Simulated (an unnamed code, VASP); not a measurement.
# Cross-check of TaC (Tantalcarbide) between VASP and the unnamed code, part 2 of 2

Wanted: the spread between two codes on one cell, functional and k mesh. The cell is taken from a series of VASP runs on this material, whose earlier steps may have relaxed, scaled or displaced it; both programs get it as it stands.

VASP 6.6.1 and the unnamed code.

So far: Starting point; the unnamed code: relaxation of cell and atoms, PBEsol, spin-orbit coupling.

### Step 3. VASP: relaxation of cell and atoms, PBEsol, spin-orbit coupling

Level of this step: PBEsol, spin-orbit coupling; plane waves and PAW (Ta_pv, C) (VASP).

The same cell, functional, mesh and smearing now go to VASP, with its own data sets and cutoff.

Lines of VASP's logs that name or quote its potential files are left out.

Input file INCAR:

```
SYSTEM = TaC
PREC = Accurate
ENCUT = 520
EDIFF = 1E-06
NELM = 100
ISMEAR = 1
SIGMA = 0.1
LREAL = .FALSE.
ALGO = Normal
GGA = PS
LNONCOLLINEAR = .TRUE.
MAGMOM = 0 0 0 0 0 0
NBANDS = 26
GGA_COMPAT = .FALSE.
LASPH = .TRUE.
LSORBIT = .TRUE.
LMAXMIX = 4
LORBIT = 11
LWAVE = .FALSE.
LCHARG = .FALSE.
KPAR = 2
IBRION = 2
NSW = 50
ISIF = 3
EDIFFG = -0.01
```

Input file POSCAR:

```
TaC
1.0
    0.0000000000      2.2270000000      2.2270000000
    2.2270000000      0.0000000000      2.2270000000
    2.2270000000      2.2270000000      0.0000000000
Ta C
1 1
Direct
    0.0000000000      0.0000000000      0.0000000000
    0.5000000000      0.5000000000      0.5000000000
```

Input file KPOINTS:

```
Automatic mesh
0
Gamma
8 8 8
0 0 0
```

PAW data sets: Ta_pv and C (PBE family, release 64).

Command:

```sh
mpirun -np 2 vasp_ncl
```

Numbers of over 12 decimals in the logs are rounded to 6 here.

Output:

```text
[banner, memory and clock lines left out]
running    2 mpi-ranks, on    1 nodes
 distrk:  each k-point on    1 cores,    2 groups
 distr:  one band on    1 cores,    1 groups

 POSCAR found type information on POSCAR TaC
 POSCAR found :  2 types and       2 ions
|                                                                             |
|               ----> ADVICE to this user running VASP <----                  |
|                                                                             |
|     You enforced a specific xc type in the INCAR file but a different       |
|     [... a line on the potential file left out ...]
|     I HOPE YOU KNOW WHAT YOU ARE DOING!                                     |
|                                                                             |

 LDA part: xc-table for (Slater+PW92), standard interpolation
 POSCAR, INCAR and KPOINTS ok, starting setup
 FFT: planning ... GRIDC
 FFT: planning ... GRID_SOFT
 FFT: planning ... GRID
 WAVECAR not read
 entering main loop
       N       E                     dE             d eps       ncg     rms          rms(c)
DAV:   1     0.115548461859E+03    0.11555E+03   -0.78615E+03  1508   0.119E+03
DAV:   2    -0.215576025167E+02   -0.13711E+03   -0.13053E+03  1778   0.358E+02
DAV:   3    -0.273567744549E+02   -0.57992E+01   -0.57000E+01  1850   0.681E+01
DAV:   4    -0.274218208796E+02   -0.65046E-01   -0.64874E-01  1714   0.739E+00
DAV:   5    -0.274223886933E+02   -0.56781E-03   -0.56757E-03  1750   0.662E-01    0.254E+01
DAV:   6    -0.242383458582E+02    0.31840E+01   -0.84345E+00  1680   0.264E+01    0.914E+00
DAV:   7    -0.242075320396E+02    0.30814E-01   -0.49708E-01  1644   0.593E+00    0.618E+00
DAV:   8    -0.241781703774E+02    0.29362E-01   -0.12521E-01  1656   0.268E+00    0.151E+00
DAV:   9    -0.241713963748E+02    0.67740E-02   -0.14917E-02  1692   0.800E-01    0.237E-01
DAV:  10    -0.241714005916E+02   -0.42168E-05   -0.11833E-03  1770   0.283E-01    0.204E-01
DAV:  11    -0.241713196833E+02    0.80908E-04   -0.22833E-04  1712   0.165E-01    0.148E-02
DAV:  12    -0.241713151202E+02    0.45631E-05   -0.16219E-05  1726   0.425E-02    0.918E-03
DAV:  13    -0.241713146440E+02    0.47619E-06   -0.92265E-07  1196   0.101E-02
   1 F= -.24171315E+02 E0= -.24171068E+02  d E =-.241713E+02  mag=    -0.0000    -0.0000    -0.0000
 curvature:   0.00 expect dE= 0.000E+00 dE for cont linesearch  0.000E+00
 trial: gam= 0.00000 g(F)=  0.151E-61 g(S)=  0.574E-02 ort = 0.000E+00 (trialstep = 0.100E+01)
 search vector abs. value=  0.574E-02
 bond charge predicted
       N       E                     dE             d eps       ncg     rms          rms(c)
DAV:   1    -0.241916584739E+02   -0.20343E-01   -0.80839E-01  1516   0.114E+01    0.182E+00
DAV:   2    -0.241727229923E+02    0.18935E-01   -0.33625E-02  1618   0.208E+00    0.685E-01
DAV:   3    -0.241675656951E+02    0.51573E-02   -0.84442E-03  1642   0.908E-01    0.135E-01
DAV:   4    -0.241672262044E+02    0.33949E-03   -0.10977E-03  1756   0.365E-01    0.972E-02
DAV:   5    -0.241672593898E+02   -0.33185E-04   -0.81854E-05  1866   0.839E-02    0.264E-02
DAV:   6    -0.241672554897E+02    0.39001E-05   -0.96368E-06  1712   0.255E-02    0.105E-02
DAV:   7    -0.241672551136E+02    0.37607E-06   -0.13915E-06  1386   0.951E-03
   2 F= -.24167255E+02 E0= -.24166986E+02  d E =0.405953E-02  mag=     0.0000    -0.0000    -0.0000
 trial-energy change:    0.004060  1 .order    0.004130   -0.005740    0.014001
 step:   0.2953(harm=  0.2908)  dis= 0.00000  next Energy=   -24.172164 (dE=-0.849E-03)
 bond charge predicted
       N       E                     dE             d eps       ncg     rms          rms(c)
DAV:   1    -0.241845346136E+02   -0.17279E-01   -0.40735E-01  1520   0.819E+00    0.129E+00
DAV:   2    -0.241749221442E+02    0.96125E-02   -0.17643E-02  1626   0.151E+00    0.475E-01
DAV:   3    -0.241724466380E+02    0.24755E-02   -0.37582E-03  1624   0.564E-01    0.137E-01
DAV:   4    -0.241721700170E+02    0.27662E-03   -0.85043E-04  1734   0.322E-01    0.684E-02
DAV:   5    -0.241721825115E+02   -0.12494E-04   -0.59327E-05  1844   0.708E-02    0.195E-02
DAV:   6    -0.241721766827E+02    0.58288E-05   -0.10948E-05  1734   0.258E-02    0.849E-03
DAV:   7    -0.241721765352E+02    0.14746E-06   -0.13530E-06  1318   0.874E-03
   3 F= -.24172177E+02 E0= -.24171924E+02  d E =-.861891E-03  mag=     0.0000    -0.0000     0.0000
 curvature:  -0.15 expect dE=-0.184E-07 dE for cont linesearch -0.184E-07
 trial: gam= 0.00000 g(F)=  0.136E-60 g(S)=  0.127E-06 ort =-0.270E-04 (trialstep = 0.859E+00)
 search vector abs. value=  0.127E-06
 reached required accuracy - stopping structural energy minimisation
```

OUTCAR, selected parts (step 3):

```text
ion  position               nearest neighbor table
   1  0.000  0.000  0.000-   2 2.23   2 2.23   2 2.23   2 2.23   2 2.23   2 2.23
   2  0.500  0.500  0.500-   1 2.23   1 2.23   1 2.23   1 2.23   1 2.23   1 2.23

  LATTYP: Found a face centered cubic cell.
 ALAT       =     4.4540000000

 Subroutine GETGRP returns: Found 48 space group operations
 (whereof 48 operations were pure point group operations)

The static configuration has the point symmetry O_h .

 Found     29 irreducible k-points:

   k-points           NKPTS =     29   k-points in BZ     NKDIM =     29   number of bands    NBANDS=     26

   dimension x,y,z NGX =    24 NGY =   24 NGZ =   24
   dimension x,y,z NGXF=    48 NGYF=   48 NGZF=   48

   ENCUT  =  520.0 eV  38.22 Ry    6.18 a.u.   5.86  5.86  5.86*2*pi/ulx,y,z

   NELECT =      15.0000    total number of electrons

 k-points in reciprocal lattice and weights: Automatic mesh
   0.00000000  0.00000000  0.00000000       0.002
   0.12500000  0.00000000  0.00000000       0.016
   0.25000000  0.00000000  0.00000000       0.016
   0.37500000  0.00000000  0.00000000       0.016
   0.50000000  0.00000000  0.00000000       0.008
   0.12500000  0.12500000  0.00000000       0.012
   0.25000000  0.12500000  0.00000000       0.047
   0.37500000  0.12500000  0.00000000       0.047
   0.50000000  0.12500000  0.00000000       0.047
[...]
-0.37500000  0.50000000  0.12500000       0.023
  -0.25000000  0.50000000  0.25000000       0.012

 average (electrostatic) potential at core
       1 -34.9740       2 -46.8486

 E-fermi :   8.5435

 k-point     1 :       0.0000    0.0000    0.0000
  band No.  band energies     occupation
    ...
     16       7.7265      1.00000
     17       7.9512      1.00000
     18       7.9512      1.00000
     19       7.9512      1.00000
     20       7.9512      1.00000
     21       8.9778     -0.00000
     22       8.9778     -0.00000
     23       8.9778     -0.00000
     24       8.9778     -0.00000
     25      14.9994      0.00000
    ...

 k-point     2 :       0.1250    0.0000    0.0000
  band No.  band energies     occupation
    ...
     14       5.8908      1.00000
     15       7.5648      1.00000
     16       7.5648      1.00000
     17       7.6337      1.00000
     18       7.6337      1.00000
     19       8.6499     -0.03054
     20       8.6499     -0.03054
     21      11.1857      0.00000
     22      11.1857      0.00000
     23      11.2018      0.00000
    ...

 k-point     3 :       0.2500    0.0000    0.0000
  band No.  band energies     occupation
    ...
     10       3.0571      1.00000
     11       4.1191      1.00000
     12       4.1191      1.00000
     13       4.2351      1.00000
     14       4.2351      1.00000
     15       8.6519     -0.03176
     16       8.6519     -0.03176
     17       8.7170     -0.01706
     18       8.7170     -0.01706
     19       9.3938     -0.00000
    ...

  Total        0.0013235      0.0013235      0.0013235      0.0000000      0.0000000     -0.0000000
  in kB        0.0965771      0.0965771      0.0965771      0.0000000      0.0000000     -0.0000000
  external PRESSURE =       0.0965771 kB  Pullay stress =       0.0000000 kB

  energy-cutoff  :      520.00
  volume of cell :       21.96
      direct lattice vectors                 reciprocal lattice vectors
    -0.000000000  2.222532853  2.222532853    -0.224968553  0.224968553  0.224968553
     2.222532853  0.000000000  2.222532853     0.224968553 -0.224968553  0.224968553
     2.222532853  2.222532853 -0.000000000     0.224968553  0.224968553 -0.224968553

 POSITION                                       TOTAL-FORCE (eV/Angst)
 -----------------------------------------------------------------------------------
      0.00000      0.00000      0.00000        -0.000000     -0.000000     -0.000000
      2.22253      2.22253      2.22253         0.000000      0.000000      0.000000
 -----------------------------------------------------------------------------------
    total drift:                                0.000000     -0.000000     -0.000000

  FREE ENERGIE OF THE ION-ELECTRON SYSTEM (eV)
  ---------------------------------------------------
  free  energy   TOTEN  =       -24.1721765352 eV

  energy  without entropy=      -24.1714177011  energy(sigma->0) =      -24.17192359

 reached required accuracy - stopping structural energy minimisation

 Spin-Orbit-Coupling matrix elements
 Ion:    1  E_soc:     -1.2967549
 Ion:    2  E_soc:     -0.0002226

 total charge
# of ion       s       p       d       tot
------------------------------------------
    1        0.305   6.280   2.414   8.999
    2        0.861   1.576   0.000   2.437
--------------------------------------------------
tot          1.165   7.856   2.414  11.435

 magnetization (x)
# of ion       s       p       d       tot
------------------------------------------
    1       -0.000   0.000  -0.000  -0.000
    2       -0.000   0.000   0.000   0.000
--------------------------------------------------
tot         -0.000   0.000  -0.000  -0.000

 magnetization (y)
# of ion       s       p       d       tot
------------------------------------------
    1        0.000   0.000   0.000   0.000
    2       -0.000   0.000   0.000  -0.000
--------------------------------------------------
tot          0.000   0.000   0.000   0.000

 magnetization (z)
# of ion       s       p       d       tot
------------------------------------------
    1       -0.000   0.000   0.000   0.000
    2        0.000   0.000   0.000   0.000
--------------------------------------------------
tot         -0.000   0.000   0.000   0.000

[... 3 further parts left out ...]
```

CONTCAR:

```
TaC
   1.00000000000000
    -0.0000000000000000    2.2225328525375589    2.2225328525375589
     2.2225328525375589    0.0000000000000000    2.2225328525375589
     2.2225328525375589    2.2225328525375589   -0.0000000000000000
  Ta              C
     1     1
Direct
     0.0000000000000000    0.0000000000000000    0.0000000000000000
     0.5000000000000000    0.5000000000000000    0.5000000000000000
```

### Step 4. Comparison

Known differences besides the potentials themselves: spin-orbit coupling enters by fully relativistic files in the unnamed code and inside the spheres in VASP; both relaxations stop at a tolerance, which leaves soft axes loose, and VASP keeps its plane-wave basis; the data sets hold 17 valence electrons in the unnamed code (fully relativistic PAW (standard-fr) files) and 15 in VASP; the cutoff is 420 eV in the unnamed code and 520 eV in VASP; the unnamed code makes its cores anew for this functional, VASP keeps those of its PBE data sets; the unnamed code adds a Pulay correction to the stress that steers its cell, VASP none. Total energies have different zeros and are not compared.

Both answers:

```tsv
quantity	unnamed code	VASP	difference
volume (Å³)	21.85	21.96	-0.47 %
edge a after relaxation, in the typed setting (Å)	3.138	3.143	-0.15 %
```

The walks stopped with 0.00 GPa left in the unnamed code and 0.01 GPa in VASP; each walk ends within a tolerance, so the volume difference is uncertain by about these residues over the bulk modulus, most in soft cells.

### Step 5. Results

| Quantity | Value |
| --- | --- |
| difference in volume (relaxation of cell and atoms, PBEsol, spin-orbit coupling) | -0.47 % |

In words: The difference in volume is -0.47 % (relaxation of cell and atoms, PBEsol, spin-orbit coupling), within the 1.2 % picked in this series as the mark of a large difference, as far as the stopping tolerances let one tell. Such differences can come from data sets, numerical settings and the points named under the comparisons, not from the functional's error against experiment.

[Lines on the potential files, build, host, timing and source positions are cut from VASP's logs without a mark.]

[Logs are printed without paths, hosts, clocks, repeated set-up lines and the standing remarks that a program may print on its own settings, such as how far it seeks lower states.]

[Hosts, paths, dates, database ids (printed as entryN), source tags and the programs' standing remarks are cut or masked in the printed files.]
